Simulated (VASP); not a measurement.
# LuZn (Pm-3m) in VASP: single point with LDA

Aim: the single point of LuZn with LDA.

Program: VASP 6.6.1. These are calculated values, not measurements. Logs are shortened: lines on timing, memory, paths and dates and some standing lists are left out, and cuts for length are marked.

**1. Starting point**

Symmetry: Pm-3m, No. 221, cubic system. The conventional cell has a = 3.491 Å, b = 3.491 Å, c = 3.491 Å, α = 90.00°, β = 90.00°, γ = 90.00°. Lu (site symmetry m-3m) has 8 Zn at 3.02 Å as nearest neighbours. Zn (site symmetry m-3m) is surrounded by 8 Lu at 3.02 Å.

**2. Single point, LDA**

Contents of INCAR:

```
SYSTEM = LuZn
PREC = Accurate
ENCUT = 520
EDIFF = 1E-6
ISMEAR = -1
SIGMA = 0.1
LREAL = .False.
LASPH = .True.
NELM = 100
ALGO = Normal
ISIF = 2
LWAVE = .False.
LCHARG = .True.
GGA = CA
LELF = .True.
LVHAR = .True.
NBANDS = 26
```

Contents of KPOINTS:

```
Automatic mesh
0
Gamma
  7 7 7
  0 0 0
```

Contents of POSCAR:

```
LuZn
1.0
    3.4910000000      0.0000000000      0.0000000000
    0.0000000000      3.4910000000      0.0000000000
    0.0000000000      0.0000000000      3.4910000000
Lu Zn
1 1
Direct
    0.0000000000      0.0000000000      0.0000000000
    0.5000000000      0.5000000000      0.5000000000
```

Potentials or basis: VASP PAW PBE potentials, release 64 (Lu, Zn).

The run is started by

```
$ cat potpaw_PBE.64/Lu/POTCAR potpaw_PBE.64/Zn/POTCAR > POTCAR
$ mpirun -np 1 vasp_std > vasp.out
```

OUTCAR:

```text
SYSTEM = LuZn
   PREC = Accurate
   ENCUT = 520
   EDIFF = 1E-6
   ISMEAR = -1
   LREAL = .False.
   LASPH = .True.
   NELM = 100
   ISIF = 2
   GGA = CA

 ion  position               nearest neighbor table
   1  0.000  0.000  0.000-   2 3.02   2 3.02   2 3.02   2 3.02   2 3.02   2 3.02   2 3.02   2 3.02

   2  0.500  0.500  0.500-   1 3.02   1 3.02   1 3.02   1 3.02   1 3.02   1 3.02   1 3.02   1 3.02

  LATTYP: Found a simple cubic cell.
 ALAT       =     3.4910000000

  Lattice vectors:

 A1 = (   3.4910000000,   0.0000000000,   0.0000000000)
 A2 = (   0.0000000000,   3.4910000000,   0.0000000000)
 A3 = (   0.0000000000,   0.0000000000,   3.4910000000)

Analysis of symmetry for initial positions (statically):
=====================================================================
 Subroutine PRICEL returns:
 Original cell was already a primitive cell.

 Routine SETGRP: Setting up the symmetry group for a
 simple cubic supercell.

 Subroutine GETGRP returns: Found 48 space group operations
 (whereof 48 operations were pure point group operations)
 out of a pool of 48 trial point group operations.

The static configuration has the point symmetry O_h .

Analysis of symmetry for dynamics (positions and initial velocities):
=====================================================================
 Subroutine PRICEL returns:
 Original cell was already a primitive cell.

 Routine SETGRP: Setting up the symmetry group for a
 simple cubic supercell.

 Subroutine GETGRP returns: Found 48 space group operations
 (whereof 48 operations were pure point group operations)
 out of a pool of 48 trial point group operations.

The dynamic configuration has the point symmetry O_h .

 Subroutine INISYM returns: Found 48 space group operations
 (whereof 48 operations are pure point group operations),
 and found     1 'primitive' translations

----------------------------------------------------------------------------------------

                                     Primitive cell

  volume of cell :      42.5451

  direct lattice vectors                    reciprocal lattice vectors
     3.491000000  0.000000000  0.000000000     0.286450874  0.000000000  0.000000000
     0.000000000  3.491000000  0.000000000     0.000000000  0.286450874  0.000000000
     0.000000000  0.000000000  3.491000000     0.000000000  0.000000000  0.286450874

  length of vectors
     3.491000000  3.491000000  3.491000000     0.286450874  0.286450874  0.286450874

  position of ions in fractional coordinates (direct lattice)
     0.000000000  0.000000000  0.000000000
     0.500000000  0.500000000  0.500000000

  ion indices of the primitive-cell ions
   primitive index   ion index
                 1           1
                 2           2

----------------------------------------------------------------------------------------

 KPOINTS: Automatic mesh

Automatic generation of k-mesh.
 Grid dimensions read from file:
 generate k-points for:    7    7    7

 Generating k-lattice:

  Cartesian coordinates                     Fractional coordinates (reciprocal lattice)
     0.040921553  0.000000000  0.000000000     0.142857143  0.000000000  0.000000000
     0.000000000  0.040921553  0.000000000     0.000000000  0.142857143  0.000000000
     0.000000000  0.000000000  0.040921553     0.000000000  0.000000000  0.142857143

  Length of vectors
     0.040921553  0.040921553  0.040921553

  Shift w.r.t. Gamma in fractional coordinates (k-lattice)
     0.000000000  0.000000000  0.000000000

 Subroutine IBZKPT returns following result:
 ===========================================

 Found     20 irreducible k-points:

 Following reciprocal coordinates:
            Coordinates               Weight
  0.000000  0.000000  0.000000      1.000000
  0.142857  0.000000  0.000000      6.000000
  0.285714  0.000000  0.000000      6.000000
  0.428571  0.000000  0.000000      6.000000
  0.142857  0.142857  0.000000     12.000000
  0.285714  0.142857  0.000000     24.000000
[... 12 lines left out ...]
  0.428571  0.428571  0.285714     24.000000
  0.428571  0.428571  0.428571      8.000000
   k-points           NKPTS =     20   k-points in BZ     NKDIM =     20   number of bands    NBANDS=     26
   number of dos      NEDOS =    301   number of ions     NIONS =      2
   total plane-waves  NPLWV =  21952
   dimension x,y,z NGX =    28 NGY =   28 NGZ =   28
   dimension x,y,z NGXF=    56 NGYF=   56 NGZF=   56
   ions per type =               1   1
   NGX,Y,Z   is equivalent  to a cutoff of  13.33, 13.33, 13.33 a.u.
   NGXF,Y,Z  is equivalent  to a cutoff of  26.67, 26.67, 26.67 a.u.
 SYSTEM =  LuZn
   PREC   = accura    normal or accurate (medium, high low for compatibility)
   ISTART =      0    job   : 0-new  1-cont  2-samecut
   ICHARG =      2    charge: 1-file 2-atom 10-const
   ISPIN  =      1    spin polarized calculation?
   LNONCOLLINEAR =      F non collinear calculations
   LSORBIT =      F    spin-orbit coupling
   LASPH  =      T    aspherical Exc in radial PAW
   ENCUT  =  520.0 eV  38.22 Ry    6.18 a.u.   6.49  6.49  6.49*2*pi/ulx,y,z
   NELM   =    100;   NELMIN=  2; NELMDL= -5     # of ELM steps
   EDIFF  = 0.1E-05   stopping-criterion for ELM
   LREAL  =      F    real-space projection
   EDIFFG = 0.1E-04   stopping-criterion for IOM
   NSW    =      0    number of steps for IOM
   IBRION =     -1    ionic relax: 0-MD 1-quasi-New 2-CG
   NFREE  =      0    steps in history (QN), initial steepest desc. (CG)
   ISIF   =      2    stress and relaxation
   ISYM   =      2    0-nonsym 1-usesym 2-fastsym
   POTIM  = 0.5000    time-step for ionic-motion
   TEBEG  =    0.0;   TEEND  =   0.0 temperature during run
   PSTRESS=    0.0 pullay stress
   NELECT =      37.0000    total number of electrons
   NUPDOWN=      -1.0000    fix difference up-down
   EMIN   =  10.00;   EMAX   =-10.00  energy-range for DOS
   EFERMI =   0.00;   METHOD = LEGACY
   ISMEAR =    -1;   SIGMA  =   0.10  broadening in eV -4-tet -1-fermi 0-gaus
   EFERMI_NEDOS =   21; number of points for ismear=-14 and -15
   IALGO  =     38    algorithm
   IMIX   =      4    mixing-type and parameters
     AMIX     =   0.40;   BMIX     =  1.00
     AMIX_MAG =   1.60;   BMIX_MAG =  1.00
  volume/ion in A,a.u.               =      21.27       143.55
  Fermi-wavevector in a.u.,A,eV,Ry     =   1.562640  2.952961 33.223294  2.441843
  Thomas-Fermi vector in A             =   2.665529
   LORBIT       =      0    0 simple, 1 ext, 2 COOP (PROOUT), +10 PAW based schemes
   GGA     = CA    functional components
   LHFCALC =     F    Hartree Fock is set to
   AEXX    =    0.0000 exact exchange contribution
   IVDW    =     0    specifies the selected vdW correction
   LEPSILON=     F    determine dielectric tensor
   LRPA    =     F    only Hartree local field effects (RPA)
 non-spin polarized calculation
  energy-cutoff  :      520.00
  volume of cell :       42.55
 maximum number of plane-waves:      1189
 NGX is ok and might be reduce to    28
   NGX = 13   NGY = 13   NGZ = 13

 number of electron      37.0000012 magnetization

 Free energy of the ion-electron system (eV)
  ---------------------------------------------------
  ext. energy  EPLUGINS =         0.00000000
  ---------------------------------------------------
  free energy    TOTEN  =        -7.73234144 eV

  energy without entropy =       -7.67907742  energy(sigma->0) =       -7.70570943

 E-fermi :   2.2980     XC(G=0): -11.5216

 val. band max:        2.2947057913   @ k =   0.1429   0.1429   0.0000
 cond. band min:       2.3234703590   @ k =   0.1429   0.1429   0.0000
 fundamental gap:      0.0287645677
 Fermi energy:         2.2979659270

 k-point     1 :       0.0000    0.0000    0.0000
  band No.  band energies     occupation
      1     -53.7969      2.00000
      2     -24.5468      2.00000
      3     -24.5468      2.00000
      4     -24.5468      2.00000
      5      -5.5493      2.00000
      6      -4.9619      2.00000
[... 18 lines left out ...]
     25       7.1804      0.00000
     26      10.6507      0.00000

 k-point     2 :       0.1429    0.0000    0.0000
  band No.  band energies     occupation
      1     -53.7952      2.00000
      2     -24.5965      2.00000
      3     -24.5426      2.00000
      4     -24.5426      2.00000
      5      -5.2305      2.00000
      6      -4.9502      2.00000
[... 18 lines left out ...]
     25       8.8264      0.00000
     26      11.8255      0.00000

 k-point     3 :       0.2857    0.0000    0.0000
  band No.  band energies     occupation
      1     -53.7914      2.00000
      2     -24.7065      2.00000
      3     -24.5334      2.00000
      4     -24.5334      2.00000
      5      -4.9237      2.00000
      6      -4.8588      2.00000
[... 18 lines left out ...]
     25      10.6096      0.00000
     26      12.0027      0.00000

 k-point     4 :       0.4286    0.0000    0.0000
  band No.  band energies     occupation
      1     -53.7883      2.00000
      2     -24.7928      2.00000
      3     -24.5259      2.00000
      4     -24.5259      2.00000
      5      -4.9025      2.00000
      6      -4.7909      2.00000
[... 18 lines left out ...]
     25      12.4163      0.00000
     26      12.5232      0.00000
[... 380 lines left out ...]
      1     -53.7776      2.00000
      2     -24.7516      2.00000
      3     -24.6624      2.00000
      4     -24.6582      2.00000
      5      -4.9208      2.00000
      6      -4.8429      2.00000
[... 18 lines left out ...]
     25      11.2770      0.00000
     26      11.6255      0.00000

 k-point    19 :       0.4286    0.4286    0.2857
  band No.  band energies     occupation
      1     -53.7746      2.00000
      2     -24.7414      2.00000
      3     -24.7402      2.00000
      4     -24.6511      2.00000
      5      -4.9217      2.00000
      6      -4.8548      2.00000
[... 18 lines left out ...]
     25       9.8507      0.00000
     26      12.5054      0.00000

 k-point    20 :       0.4286    0.4286    0.4286
  band No.  band energies     occupation
      1     -53.7716      2.00000
      2     -24.7317      2.00000
      3     -24.7304      2.00000
      4     -24.7304      2.00000
      5      -4.8849      2.00000
      6      -4.8640      2.00000
[... 18 lines left out ...]
     25       9.5560      0.00000
     26      11.0772      0.00000

------------------------ aborting loop because EDIFF is reached ----------------------------------------

  FORCE on cell =-STRESS in cart. coord.  units (eV):
  Direction    XX          YY          ZZ          XY          YZ          ZX
  --------------------------------------------------------------------------------------
  -------------------------------------------------------------------------------------
  Total       -1.6838949     -1.6838949     -1.6838949     -0.0000000      0.0000000      0.0000000
  in kB      -63.4126657    -63.4126657    -63.4126657     -0.0000000      0.0000000      0.0000000
  external PRESSURE =     -63.4126657 kB  Pullay stress =       0.0000000 kB

 VOLUME and BASIS-vectors are now :
 -----------------------------------------------------------------------------
  energy-cutoff  :      520.00
  volume of cell :       42.55
      direct lattice vectors                 reciprocal lattice vectors
     3.491000000  0.000000000  0.000000000     0.286450874  0.000000000  0.000000000
     0.000000000  3.491000000  0.000000000     0.000000000  0.286450874  0.000000000
     0.000000000  0.000000000  3.491000000     0.000000000  0.000000000  0.286450874

 POSITION                                       TOTAL-FORCE (eV/Angst)
 -----------------------------------------------------------------------------------
      0.00000      0.00000      0.00000         0.000000      0.000000      0.000000
      1.74550      1.74550      1.74550         0.000000      0.000000      0.000000
 -----------------------------------------------------------------------------------
    total drift:                               -0.000000      0.000000      0.000000

  FREE ENERGIE OF THE ION-ELECTRON SYSTEM (eV)
  ---------------------------------------------------
  free  energy   TOTEN  =        -7.7323414404 eV

  energy  without entropy=       -7.6790774155  energy(sigma->0) =       -7.70570943
```

Wall time 24 s (1 thread of Intel Xeon Platinum 8488C (Sapphire Rapids), shared host); peak memory 0.16 GiB.

What came out:

| Property | Result |
| --- | --- |
| Free energy | -7.7323 eV |
| Pressure | -6.3 GPa |
| Band gap on the k mesh | none (metal or under the smearing width) |

Levels at points of the mesh, in eV from the Fermi level:
```csv
k point,band 16,band 17,band 18,band 19,band 20,band 21
"(0.00, 0.00, 0.00)",-5.16,-5.14,0.09,0.09,4.84,4.84
```

Caveat: the PAW data sets were made with another functional, which shifts forces and pressure a little.
